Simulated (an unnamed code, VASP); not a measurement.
**HfO2: VASP beside the unnamed code**

One calculation is typed for both programs; each brings its own data sets and cutoff. How far apart do they land?

Program: the unnamed code. Level of theory: plane waves, with VASP 6.6.1 beside it; single point at PBEsol, single point at LDA and dielectric response at LDA. Results are calculated unless marked as measured.

**1. The starting structure**

Symmetry: P2_1/c, No. 14, monoclinic system. The conventional cell has a = 5.150 Å, b = 5.185 Å, c = 5.342 Å, α = 90.00°, β = 98.95°, γ = 90.00°. Nearest to Hf lie 7 O at 1.98 to 2.26 Å. O has 3 Hf at 1.98 to 2.22 Å nearest. Nearest to O lie 4 Hf at 2.13 to 2.26 Å. Farther neighbours and most contacts between anions are not listed.

Coordinates:

```cif
data_structure
_symmetry_space_group_name_H-M 'P2_1/c'
_symmetry_Int_Tables_number 14
_cell_length_a 5.1501
_cell_length_b 5.1852
_cell_length_c 5.3418
_cell_angle_alpha 90.000
_cell_angle_beta 98.948
_cell_angle_gamma 90.000
_cell_volume 140.91
loop_
_atom_site_label
_atom_site_type_symbol
_atom_site_symmetry_multiplicity
_atom_site_Wyckoff_symbol
_atom_site_fract_x
_atom_site_fract_y
_atom_site_fract_z
_atom_site_occupancy
Hf1 Hf 4 e 0.28000 0.04920 0.21700 1
O1 O 4 e 0.06930 0.32650 0.34290 1
O2 O 4 e 0.46070 0.74890 0.48880 1
```

**2. VASP: single point, PBEsol**

A single point gives forces, pressure and levels at one fixed geometry, so differences don't come from the geometry; what else differs is listed under the comparison.

Lines of VASP's logs that name or quote its potential files are left out.

Contents of INCAR:

```
SYSTEM = HfO2
PREC = Accurate
ENCUT = 520
EDIFF = 1E-05
NELM = 100
ISMEAR = 0
SIGMA = 0.05
LREAL = .FALSE.
ALGO = Normal
GGA = PS
NBANDS = 56
LASPH = .TRUE.
LORBIT = 11
LWAVE = .FALSE.
LCHARG = .FALSE.
KPAR = 8
NCORE = 2
```

Contents of POSCAR:

```
HfO2
1.0
    5.1501000000      0.0000000000      0.0000000000
    0.0000000000      5.1852000000      0.0000000000
   -0.8308529100      0.0000000000      5.2767898100
Hf O
4 8
Direct
    0.2800000000      0.0492000000      0.2170000000
    0.7200000000      0.5492000000      0.2830000000
    0.7200000000      0.9508000000      0.7830000000
    0.2800000000      0.4508000000      0.7170000000
    0.0693000000      0.3265000000      0.3429000000
    0.9307000000      0.8265000000      0.1571000000
    0.9307000000      0.6735000000      0.6571000000
    0.0693000000      0.1735000000      0.8429000000
    0.4607000000      0.7489000000      0.4888000000
    0.5393000000      0.2489000000      0.0112000000
    0.5393000000      0.2511000000      0.5112000000
    0.4607000000      0.7511000000      0.9888000000
```

Contents of KPOINTS:

```
Automatic mesh
0
Gamma
4 4 4
0 0 0
```

The projector-augmented-wave data sets are Hf_pv and O (PBE family, release 64).

On the command line:

```bash
$ mpirun -np 16 vasp_std
```

Numbers of over 12 decimals in the logs are rounded to 6 here.

The program printed:

```text
[banner, memory and clock lines left out]
running   16 mpi-ranks, on    1 nodes
 distrk:  each k-point on    2 cores,    8 groups
 distr:  one band on    2 cores,    1 groups

 POSCAR found type information on POSCAR HfO
 POSCAR found :  2 types and      12 ions
|                                                                             |
|               ----> ADVICE to this user running VASP <----                  |
|                                                                             |
|     You enforced a specific xc type in the INCAR file but a different       |
|     [... a line on the potential file left out ...]
|     I HOPE YOU KNOW WHAT YOU ARE DOING!                                     |
|                                                                             |

 LDA part: xc-table for (Slater+PW92), standard interpolation
 POSCAR, INCAR and KPOINTS ok, starting setup
 FFT: planning ... GRIDC
 FFT: planning ... GRID_SOFT
 FFT: planning ... GRID
 WAVECAR not read
 entering main loop
       N       E                     dE             d eps       ncg     rms          rms(c)
DAV:   1     0.557615120539E+03    0.55762E+03   -0.49821E+04  3360   0.156E+03
DAV:   2    -0.111355980172E+03   -0.66897E+03   -0.64879E+03  4232   0.405E+02
DAV:   3    -0.146235915266E+03   -0.34880E+02   -0.34741E+02  3976   0.841E+01
DAV:   4    -0.146707017532E+03   -0.47110E+00   -0.47023E+00  4200   0.106E+01
DAV:   5    -0.146714734776E+03   -0.77172E-02   -0.77144E-02  4048   0.126E+00    0.108E+02
DAV:   6    -0.127341677449E+03    0.19373E+02   -0.10208E+02  3816   0.396E+01    0.889E+01
DAV:   7    -0.126914896605E+03    0.42678E+00   -0.59414E+00  4136   0.117E+01    0.499E+01
DAV:   8    -0.126864428408E+03    0.50468E-01   -0.49494E-01  3976   0.378E+00    0.987E+00
DAV:   9    -0.126825540020E+03    0.38888E-01   -0.17305E-01  3856   0.209E+00    0.450E+00
DAV:  10    -0.126823320963E+03    0.22191E-02   -0.12703E-02  4208   0.547E-01    0.938E-01
DAV:  11    -0.126823507107E+03   -0.18614E-03   -0.22860E-03  4040   0.249E-01    0.207E-01
DAV:  12    -0.126823558038E+03   -0.50930E-04   -0.50161E-04  4064   0.114E-01    0.330E-01
DAV:  13    -0.126823536851E+03    0.21187E-04   -0.15443E-04  3904   0.525E-02    0.701E-02
DAV:  14    -0.126823539006E+03   -0.21553E-05   -0.10287E-05  2552   0.178E-02
   1 F= -.12682354E+03 E0= -.12682354E+03  d E =-.552976E-18
```

From OUTCAR (step 2):

```text
ion  position               nearest neighbor table
   1  0.280  0.049  0.217-   5 1.98   6 2.12  10 2.13  11 2.17   8 2.22   9 2.23  12 2.26   4 3.39
                             4 3.39   2 3.43   2 3.43   3 3.45   3 3.52   3 3.52
   2  0.720  0.549  0.283-   6 1.98   5 2.12   9 2.13  12 2.17   7 2.22  10 2.23  11 2.26   3 3.39
                             3 3.39   1 3.43   1 3.43   4 3.45   4 3.52   4 3.52
   3  0.720  0.951  0.783-   7 1.98   8 2.12  12 2.13   9 2.17   6 2.22  11 2.23  10 2.26   2 3.39
                             2 3.39   4 3.43   4 3.43   1 3.45   1 3.52   1 3.52
   4  0.280  0.451  0.717-   8 1.98   7 2.12  11 2.13  10 2.17   5 2.22  12 2.23   9 2.26   1 3.39
                             1 3.39   3 3.43   3 3.43   2 3.45   2 3.52   2 3.52
   5  0.069  0.327  0.343-   1 1.98   2 2.12   4 2.22
   6  0.931  0.827  0.157-   2 1.98   1 2.12   3 2.22
   7  0.931  0.673  0.657-   3 1.98   4 2.12   2 2.22
   8  0.069  0.173  0.843-   4 1.98   3 2.12   1 2.22
   9  0.461  0.749  0.489-   2 2.13   3 2.17   1 2.23   4 2.26
  10  0.539  0.249  0.011-   1 2.13   4 2.17   2 2.23   3 2.26
  11  0.539  0.251  0.511-   4 2.13   1 2.17   3 2.23   2 2.26
  12  0.461  0.751  0.989-   3 2.13   2 2.17   4 2.23   1 2.26

  LATTYP: Found a simple monoclinic cell.
 ALAT       =     5.1501000000
 B/A-ratio  =     1.0068154016
 C/A-ratio  =     1.0372225785
 COS(beta)  =    -0.1555380040

 Subroutine GETGRP returns: Found  4 space group operations
 (whereof  2 operations were pure point group operations)

The static configuration has the point symmetry S_2 .
 The point group associated with its full space group is C_2h.

 Found     30 irreducible k-points:

   k-points           NKPTS =     30   k-points in BZ     NKDIM =     30   number of bands    NBANDS=     56

   dimension x,y,z NGX =    40 NGY =   40 NGZ =   40
   dimension x,y,z NGXF=    80 NGYF=   80 NGZF=   80

   ENCUT  =  520.0 eV  38.22 Ry    6.18 a.u.   9.58  9.64  9.93*2*pi/ulx,y,z

   NELECT =      88.0000    total number of electrons

 k-points in reciprocal lattice and weights: Automatic mesh
   0.00000000  0.00000000  0.00000000       0.016
   0.25000000  0.00000000  0.00000000       0.031
   0.50000000  0.00000000  0.00000000       0.016
   0.00000000  0.25000000  0.00000000       0.031
   0.25000000  0.25000000  0.00000000       0.062
   0.50000000  0.25000000  0.00000000       0.031
   0.00000000  0.50000000  0.00000000       0.016
   0.25000000  0.50000000  0.00000000       0.031
   0.50000000  0.50000000  0.00000000       0.016
[...]
0.25000000  0.50000000  0.50000000       0.031
   0.50000000  0.50000000  0.50000000       0.016

 average (electrostatic) potential at core
       1 -37.7800       2 -37.7800       3 -37.7800       4 -37.7800       5 -70.3194
       6 -70.3194       7 -70.3194       8 -70.3194       9 -70.9354      10 -70.9354
      11 -70.9354      12 -70.9354

 E-fermi :   3.1876

 k-point     1 :       0.0000    0.0000    0.0000
  band No.  band energies     occupation
    ...
     40       2.1670      2.00000
     41       2.1717      2.00000
     42       2.1756      2.00000
     43       2.6521      2.00000
     44       2.8943      2.00000
     45       7.3504      0.00000
     46       7.6713      0.00000
     47       7.7885      0.00000
     48       8.2840      0.00000
     49       8.3559      0.00000
    ...

 k-point     2 :       0.2500    0.0000    0.0000
  band No.  band energies     occupation
    ...
     40       1.9629      2.00000
     41       1.9659      2.00000
     42       2.3262      2.00000
     43       2.3674      2.00000
     44       2.8815      2.00000
     45       7.2291      0.00000
     46       7.6182      0.00000
     47       7.7430      0.00000
     48       7.8363      0.00000
     49       8.5012      0.00000
    ...

 k-point     3 :       0.5000    0.0000    0.0000
  band No.  band energies     occupation
    ...
     40       1.7171      2.00000
     41       1.8389      2.00000
     42       2.3615      2.00000
     43       2.5272      2.00000
     44       2.8671      2.00000
     45       6.9064      0.00000
     46       7.6024      0.00000
     47       7.7463      0.00000
     48       7.9330      0.00000
     49       8.5669      0.00000
    ...

  Total       -5.3989743     -4.6166326     -8.7801978      0.0000000      0.0000000     -1.8149770
  in kB      -61.3862173    -52.4910096    -99.8306528      0.0000000      0.0000000    -20.6362477
  external PRESSURE =     -71.2359599 kB  Pullay stress =       0.0000000 kB

  energy-cutoff  :      520.00
  volume of cell :      140.91
      direct lattice vectors                 reciprocal lattice vectors
     5.150100000  0.000000000  0.000000000     0.194170987  0.000000000  0.030573044
     0.000000000  5.185200000  0.000000000     0.000000000  0.192856592  0.000000000
    -0.830852910  0.000000000  5.276789810     0.000000000  0.000000000  0.189509159

 POSITION                                       TOTAL-FORCE (eV/Angst)
 -----------------------------------------------------------------------------------
      1.26173      0.25511      1.14506        -0.541526     -0.704550     -0.802841
      3.47294      2.84771      1.49333         0.541526     -0.704550      0.802841
      3.05751      4.93009      4.13173         0.541526      0.704550      0.802841
      0.84631      2.33749      3.78346        -0.541526      0.704550     -0.802841
      0.07200      1.69297      1.80941        -0.724191      0.669264      0.415570
      4.66267      4.28557      0.82898         0.724191      0.669264     -0.415570
      4.24724      3.49223      3.46738         0.724191     -0.669264     -0.415570
     -0.34342      0.89963      4.44781        -0.724191     -0.669264      0.415570
      1.96653      3.88320      2.57929        -0.577217      0.891319     -0.576763
      2.76814      1.29060      0.05910         0.577217      0.891319      0.576763
      2.35272      1.30200      2.69749         0.577217     -0.891319      0.576763
      1.55110      3.89460      5.21769        -0.577217     -0.891319     -0.576763
 -----------------------------------------------------------------------------------
    total drift:                                0.000000      0.000000     -0.000000

  FREE ENERGIE OF THE ION-ELECTRON SYSTEM (eV)
  ---------------------------------------------------
  free  energy   TOTEN  =      -126.8235390060 eV

  energy  without entropy=     -126.8235390060  energy(sigma->0) =     -126.82353901

 total charge
# of ion       s       p       d       tot
------------------------------------------
    1        0.314   6.618   1.489   8.421
    2        0.314   6.618   1.489   8.421
    3        0.314   6.618   1.489   8.421
    4        0.314   6.618   1.489   8.421
    5        1.557   3.516   0.000   5.073
    6        1.557   3.516   0.000   5.073
    7        1.557   3.516   0.000   5.073
    8        1.557   3.516   0.000   5.073
    9        1.552   3.522   0.000   5.074
   10        1.552   3.522   0.000   5.074
   11        1.552   3.522   0.000   5.074
   12        1.552   3.522   0.000   5.074
--------------------------------------------------
tot         13.692  54.625   5.955  74.272

[... 3 further parts left out ...]
```

Harder data sets than Hf_pv exist (the GW ones), and pressures, volumes and forces can shift noticeably with them.

**3. The unnamed code: single point, PBEsol**

The unnamed code runs on its default PAW (the set named soft_2) files.

The same cell, functional, mesh and smearing now go to the unnamed code, which takes its cutoff from its data sets.

Contents of input.yaml:

```yaml
crystal:
  lattice:
    - [5.1501, 0.0, 0.0]
    - [0.0, 5.1852, 0.0]
    - [-0.83085291, 0.0, 5.27678981]
  atoms:
    - { symbol: Hf, position: [0.28, 0.0492, 0.217] }
    - { symbol: Hf, position: [0.72, 0.5492, 0.283] }
    - { symbol: Hf, position: [0.72, 0.9508, 0.783] }
    - { symbol: Hf, position: [0.28, 0.4508, 0.717] }
    - { symbol: O, position: [0.0693, 0.3265, 0.3429] }
    - { symbol: O, position: [0.9307, 0.8265, 0.1571] }
    - { symbol: O, position: [0.9307, 0.6735, 0.6571] }
    - { symbol: O, position: [0.0693, 0.1735, 0.8429] }
    - { symbol: O, position: [0.4607, 0.7489, 0.4888] }
    - { symbol: O, position: [0.5393, 0.2489, 0.0112] }
    - { symbol: O, position: [0.5393, 0.2511, 0.5112] }
    - { symbol: O, position: [0.4607, 0.7511, 0.9888] }
hamiltonian:
  xc: pbesol
  pseudopotentials: { kind: paw }
kpoints:
  mp_grid: { grid: [4, 4, 4] }
scf:
  occupations: { method: gaussian, width: 0.05 }
  n_extra_bands: 7
output:
  forces: true
  stress: true
  eigenvalues: true
  write_density: true
  write_potential: true
  elf: true
  volumetric_format: npy
```

On the command line:

```bash
$ dft run input.yaml --threads 4 --pin off --max-ram 9216MiB --backend cpu --events-out ev --progress --plain --runs-dir out
```

The program printed:

```text
scf.n_extra_bands = 7 over 76 filled bands (N_el = 152.0): the run solves 83 bands
Engine: dft, aarch64-unknown-linux-gnu
Pseudopotentials: kind: paw
Pseudopotential: Hf, paw, valence charge 26, recommended cutoff 420 eV (normal), Hf.paw
Pseudopotential: O, paw, valence charge 6, recommended cutoff 420 eV (normal), O.paw
Functional definition: PBEsol
  exchange = pbesol_x
  correlation = pbesol_c
Crystal: 12 atoms, lattice volume = 140.913 Å³
Basis set: ecut = 420 eV, 2761 PW (Γ), exchange–correlation on 72×72×72 points (8 copies of the dense FFT grid, shifted against one another)
Bands: 83, of which v1, the nominal top of the filled ones, is band 76 counted from 1 (75 counted from 0)
Symmetry: 4 space group operations
Space group: P21/c (ITA 14), of the structure as read, at distance tolerance 5.2e-5 Å
k-points: 30 of 64
Non-local potential: Hf, projectors of the file, l = 0: 3, l = 1: 2, l = 2: 2, l = 3: 3
Non-local potential: O, projectors of the file, l = 0: 2, l = 1: 2, l = 2: 1
PAW form: soft (Blöchl's): semilocal exchange-correlation on the pseudo side does not see the compensation charge
PAW frozen core: Hf, regenerated for the run's functional, and the local potential with it (the file was generated under x = pbe(κ = 0.804, μ = 0.219515), c = pbe(β = 0.066725))
PAW frozen core: O, regenerated for the run's functional, and the local potential with it (the file was generated under x = pbe(κ = 0.804, μ = 0.219515), c = pbe(β = 0.066725))
PAW one-centre angular grid: Hf, 590 points (default); XC on 64 Gauss nodes
PAW one-centre angular grid: O, 110 points (default); XC on 64 Gauss nodes
Initial density: superposition of atomic densities (neutral atoms: chi_scale 0, normalization atom), corrected by the library's trained network
Initial wavefunctions: pseudopotential atomic-orbital guess
Functional: x = pbesol(κ = 0.804, μ = 0.123457), c = pbesol(β = 0.046)
SCF iter   1: F=—  HF=-66900.767879 eV  |F-HF|=—  |Δ(HF+E_count)|=         —  Δρ=1.88e-2  dr2=4.12e-1  ethr=1.77e-3  ⟨swp⟩=5.0  Hψ=8119  notcnv=0
preconditioner: auto → Resta (q_TF=auto, 2.763 Å⁻¹)  ε∞=6.0  [insulator: Δε(μ)=3.786 eV  Ē_g=16.799 eV  σ=0.050 eV  W_gap=1.00  n_scr=52 (ndim 8)  ℏωp=37.5 eV  f_vac=0.083  D(μ)=0.00/eV (n_scr^D=0)  ε∞_Penn≈6.0]
SCF iter   2: F=—  HF=-66900.665949 eV  |F-HF|=—  |Δ(HF+E_count)|=   1.02e-1  Δρ=3.09e-3  dr2=5.07e-3  ethr=2.71e-4  ⟨swp⟩=2.0  Hψ=4960  notcnv=0  defer=64
SCF iter   3: F=—  HF=-66900.666122 eV  |F-HF|=—  |Δ(HF+E_count)|=   1.72e-4  Δρ=1.55e-3  dr2=1.75e-3  ethr=3.34e-6  ⟨swp⟩=2.0  Hψ=4165  notcnv=0  defer=64
SCF iter   4: F=—  HF=-66900.666688 eV  |F-HF|=—  |Δ(HF+E_count)|=   5.67e-4  Δρ=6.62e-4  dr2=4.27e-4  ethr=1.15e-6  ⟨swp⟩=2.0  Hψ=4590  notcnv=0  defer=64
SCF iter   5: F=—  HF=-66900.666578 eV  |F-HF|=—  |Δ(HF+E_count)|=   1.10e-4  Δρ=1.57e-4  dr2=3.35e-5  ethr=2.81e-7  ⟨swp⟩=2.4  Hψ=5125  notcnv=0  defer=64
SCF iter   6: F=—  HF=-66900.666764 eV  |F-HF|=—  |Δ(HF+E_count)|=   1.86e-4  Δρ=6.38e-5  dr2=5.26e-6  ethr=2.20e-8  ⟨swp⟩=2.0  Hψ=4706  notcnv=0  defer=64
SCF iter   7: F=—  HF=-66900.666764 eV  |F-HF|=—  |Δ(HF+E_count)|=   2.98e-8  Δρ=2.77e-5  dr2=1.10e-6  ethr=3.46e-9  ⟨swp⟩=2.0  Hψ=4226  notcnv=0  defer=64
SCF iter   8: F=-66900.666765 eV  HF=-66900.666765 eV  |F-HF|=1.42e-8  |Δ(HF+E_count)|=   2.09e-7  Δρ=6.25e-6  dr2=7.96e-8  ethr=6.58e-11  ⟨swp⟩=11.9  Hψ=20397  notcnv=0
SCF 1 converged in 8 iterations: F = -66900.666765 eV  dr2 = 7.96e-8
  greatest PAW one-centre occupation: 0.999 electrons in one spin orbital (limit 2), on the Hf atom at site 2 (counted from 0), in its partial waves of l = 3
SCF converged after 8 iterations
Free energy (F): -66900.666765 eV
Harris-Foulkes:  -66900.666765 eV  (|F-HF|=1.42e-8)
Internal energy: -66900.666765 eV  (E = F + TS)
E sigma→0 (E₀):  -66900.666765 eV
Fermi energy:    15.727522 eV
--- Per-component energies (eV) ---
  E_band       = -61.773735
  E_kinetic    = 3080.820674
  E_local      = -24917.304789  (includes V_loc(G=0)·N_el)
  E_nonlocal   = -4562.860814
  E_hartree    = 11372.863663
  E_xc         = -1772.026483
  E_vxc        = -1810.032346  (∫ρ·V_xc dr)
  E_paw        = -28445.723864  (= ΣΔE_a)
  E_vpaw       = 5401.857166  (= ΣTr[D̂ρ^β])
  E_aug_tail   = 0.019730  (compensation charges beyond the density's cutoff)
  E_ewald      = -21661.741552
  E_core_change = 5.286670  (= ΣΔE_core)
  E_smearing   = -0.000000  (= −TS)
  E_closure    = 0.000000  (closes the sum)
  Σ components = -66900.666765   (vs F -66900.666765, Δ=0.00e0)
--- Forces (eV/Å), atoms counted from 1 ---
  atom   1  Hf    -0.52036877    -0.74196959    -0.75202354
  atom   2  Hf     0.52036877    -0.74196959     0.75202354
  atom   3  Hf     0.52036877     0.74196959     0.75202354
  atom   4  Hf    -0.52036877     0.74196959    -0.75202354
  atom   5  O     -0.74352834     0.67852622     0.39196249
  atom   6  O      0.74352834     0.67852622    -0.39196249
  atom   7  O      0.74352834    -0.67852622    -0.39196249
  atom   8  O     -0.74352834    -0.67852622     0.39196249
  atom   9  O     -0.63130749     0.88834085    -0.58970159
  atom  10  O      0.63130749     0.88834085     0.58970159
  atom  11  O      0.63130749    -0.88834085     0.58970159
  atom  12  O     -0.63130749    -0.88834085    -0.58970159
  max |Σ_I F_I| component: 3.33e-16 eV/Å
--- Stress (GPa, compression-positive) ---
       -3.325912       0.000000      -1.973561
        0.000000      -2.432313       0.000000
       -1.973562       0.000000      -7.126487
  P = ⅓ Tr σ = -4.2949 GPa (-42.949 kbar)
--- Band table (eV; the first three rows and the last of 30) ---
  k-point 0: bands = [... 72 lower, 13.0524, 13.0538, 13.5163, 13.7306, 18.2239, 18.5531, 18.6602, 19.1611, ... 3 higher]
  k-point 1: bands = [... 72 lower, 13.0071, 13.1351, 13.3342, 13.4911, 18.2663, 18.3839, 18.6149, 19.1245, ... 3 higher]
  k-point 2: bands = [... 72 lower, 12.8469, 12.8469, 13.2923, 13.2923, 18.2633, 18.2633, 18.8087, 18.8087, ... 3 higher]
  k-point 29: bands = [... 72 lower, 12.5482, 12.5482, 12.9696, 12.9696, 18.1341, 18.1341, 18.8178, 18.8178, ... 3 higher]
```

Run time: 10 s. Hardware: 4 threads of Arm Neoverse V1, shared host; peak memory 0.71 GiB.

The run ends at a pressure of -4.29 GPa, with forces up to 1.2 eV/Å.

**4. Differences**

Known differences besides the PAW data sets themselves: the data sets hold 152 valence electrons in the unnamed code (default PAW (the set named soft_2) files) and 88 in VASP; the cutoff is 420 eV in the unnamed code and 520 eV in VASP; the unnamed code makes its cores anew for this functional, VASP keeps those of its PBE data sets. Total energies have different zeros and are not compared.

Compared:

| quantity | unnamed code | VASP | difference |
| --- | --- | --- | --- |
| pressure (GPa) | -4.29 | -7.12 | +2.83 |
| gap on the k mesh (eV) | 3.994 | 3.957 | +0.037 |

Forces on 10 of the 12 atoms, picked by the larger force of the two programs (eV/Å; atoms numbered as in POSCAR):

| atom | unnamed code x, y, z | VASP x, y, z |
| --- | --- | --- |
| Hf1 | -0.520, -0.742, -0.752 | -0.542, -0.705, -0.803 |
| Hf2 | 0.520, -0.742, 0.752 | 0.542, -0.705, 0.803 |
| Hf3 | 0.520, 0.742, 0.752 | 0.542, 0.705, 0.803 |
| Hf4 | -0.520, 0.742, -0.752 | -0.542, 0.705, -0.803 |
| O7 | 0.744, -0.679, -0.392 | 0.724, -0.669, -0.416 |
| O8 | -0.744, -0.679, 0.392 | -0.724, -0.669, 0.416 |
| O9 | -0.631, 0.888, -0.590 | -0.577, 0.891, -0.577 |
| O10 | 0.631, 0.888, 0.590 | 0.577, 0.891, 0.577 |
| O11 | 0.631, -0.888, 0.590 | 0.577, -0.891, 0.577 |
| O12 | -0.631, -0.888, -0.590 | -0.577, -0.891, -0.577 |

The forces differ by 31 meV/Å r.m.s., which is 4.6 % of the r.m.s. force of 0.67 eV/Å (both taken over all components). The unnamed code's pressure holds a Pulay correction of 0.82 GPa; VASP's holds none.

**5. Looking for the cause**

The difference is large enough to ask for its cause, so further runs change the set-up of one program at a time, as the table lists.

| run | r.m.s. force difference (% of the r.m.s. force) |
| --- | --- |
| as above | 4.6 |
| cores kept as stored, as VASP does, whose cores stay as stored | 4.7 |
| unnamed code's larger PAW set (cutoff 900 eV) | 4.7 |
| norm-conserving potentials (cutoff 1143 eV) | 6.3 |

Wall times of the further runs, in the table's order: the unnamed code 7.2 s, the unnamed code 25 s and the unnamed code 28 s, on 4 threads of Arm Neoverse V1, shared host.

(Continued in part 2 of 2.)

[Lines on the potential files, build, host, timing and source positions are cut from VASP's logs without a mark.]

[Logs are printed without paths, hosts, clocks, repeated set-up lines and the standing remarks that a program may print on its own settings, such as how far it seeks lower states.]

[Hosts, paths, dates, database ids (printed as entryN), source tags and the programs' standing remarks are cut or masked in the printed files.]
